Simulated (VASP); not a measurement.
The system is In2As3.

```xyz
5
Lattice="4.1688 0.0000 0.0000 0.0000 4.1688 0.0000 0.0000 0.0000 7.1385" Properties=species:S:1:pos:R:3 pbc="T T T"
In    2.0844    0.0000    2.3711
In    0.0000    2.0844    4.7675
As    0.0000    2.0844    1.7972
As    2.0844    0.0000    5.3413
As    2.0844    2.0844    0.0000
```

The cell was generated, and may not be a known phase.

```yaml
Program: VASP 6.6.1
Task: relaxation of cell and atoms
Functional: PBE
Potentials_or_basis: VASP PAW PBE potentials, release 64 (In_d, As)
Cutoff: 600 eV
k_mesh: 10 × 10 × 6
Occupations: gaussian, width 0.1 eV
Spin: no spin polarisation
```

At the start: pressure 0.4 GPa; volume 24.81 Å³/atom.

Q: Where does the relaxation end?

A: Over 42 steps the energy falls by 16.9 meV/atom and the volume is 25.10 Å³/atom (+1.2 %); space group P-4m2 (No. 115, to 0.1 Å) before and after.

Step by step:
| step | energy change (eV) | largest force (eV/Å) | pressure (GPa) | volume (Å³) |
| --- | --- | --- | --- | --- |
| 1 | 0.0000 | 0.0718 | 0.43 | 124.06 |
| 3 | -0.0023 | 0.0765 | -0.11 | 125.40 |
| 5 | -0.0059 | 0.0557 | -0.04 | 125.46 |
| 7 | -0.0085 | 0.0056 | -0.01 | 125.73 |
| 9 | -0.0117 | 0.0425 | 0.11 | 125.53 |
| 11 | -0.0128 | 0.0468 | 0.28 | 125.09 |
| 13 | -0.0173 | 0.0788 | 0.12 | 125.15 |
| 15 | -0.0189 | 0.0727 | -0.06 | 125.51 |
| 17 | -0.0213 | 0.1113 | -0.53 | 126.55 |
| 19 | -0.0260 | 0.1222 | -0.49 | 126.41 |
| 21 | -0.0360 | 0.1605 | -0.40 | 125.76 |
| 23 | -0.0449 | 0.1861 | 0.37 | 123.64 |
| 25 | -0.0711 | 0.1488 | -0.11 | 124.61 |
| 27 | -0.0739 | 0.1576 | -0.20 | 124.84 |
| 29 | -0.0782 | 0.0955 | 0.40 | 123.65 |
| 31 | -0.0837 | 0.0293 | -0.08 | 125.56 |
| 33 | -0.0840 | 0.0287 | 0.03 | 125.33 |
| 35 | -0.0843 | 0.0238 | 0.06 | 125.36 |
| 37 | -0.0844 | 0.0142 | 0.00 | 125.54 |
| 39 | -0.0846 | 0.0106 | -0.03 | 125.59 |
| 41 | -0.0846 | 0.0079 | -0.07 | 125.62 |
| 42 | -0.0847 | 0.0083 | -0.04 | 125.52 |

Final structure:
```yaml
crystal:
  lattice:
    - [3.85511, 0.00000, 0.00000]
    - [0.00000, 3.85511, 0.00000]
    - [0.00000, 0.00000, 8.44574]
  atoms:
    - { symbol: In, position: [0.50000, 0.00000, 0.36818] }
    - { symbol: In, position: [0.00000, 0.50000, 0.63182] }
    - { symbol: As, position: [0.00000, 0.50000, 0.20965] }
    - { symbol: As, position: [0.50000, 0.00000, 0.79035] }
    - { symbol: As, position: [0.50000, 0.50000, 0.00000] }
```

Caveat: the highest band is partly filled, so the run has too few bands; a cell axis changed by over 15 % at a fixed basis, so the end point is rough; an odd number of electrons without spin polarisation forces a metal; a magnetic or distorted state may lie lower.

The PBE cell relaxation behind this (5 atoms in its input) took 74 min of wall time on one MPI rank of Intel Xeon Platinum 8559C (Emerald Rapids). Command: `mpirun -np 1 vasp_std > vasp.out`. The host was shared with other jobs, which can slow a run.
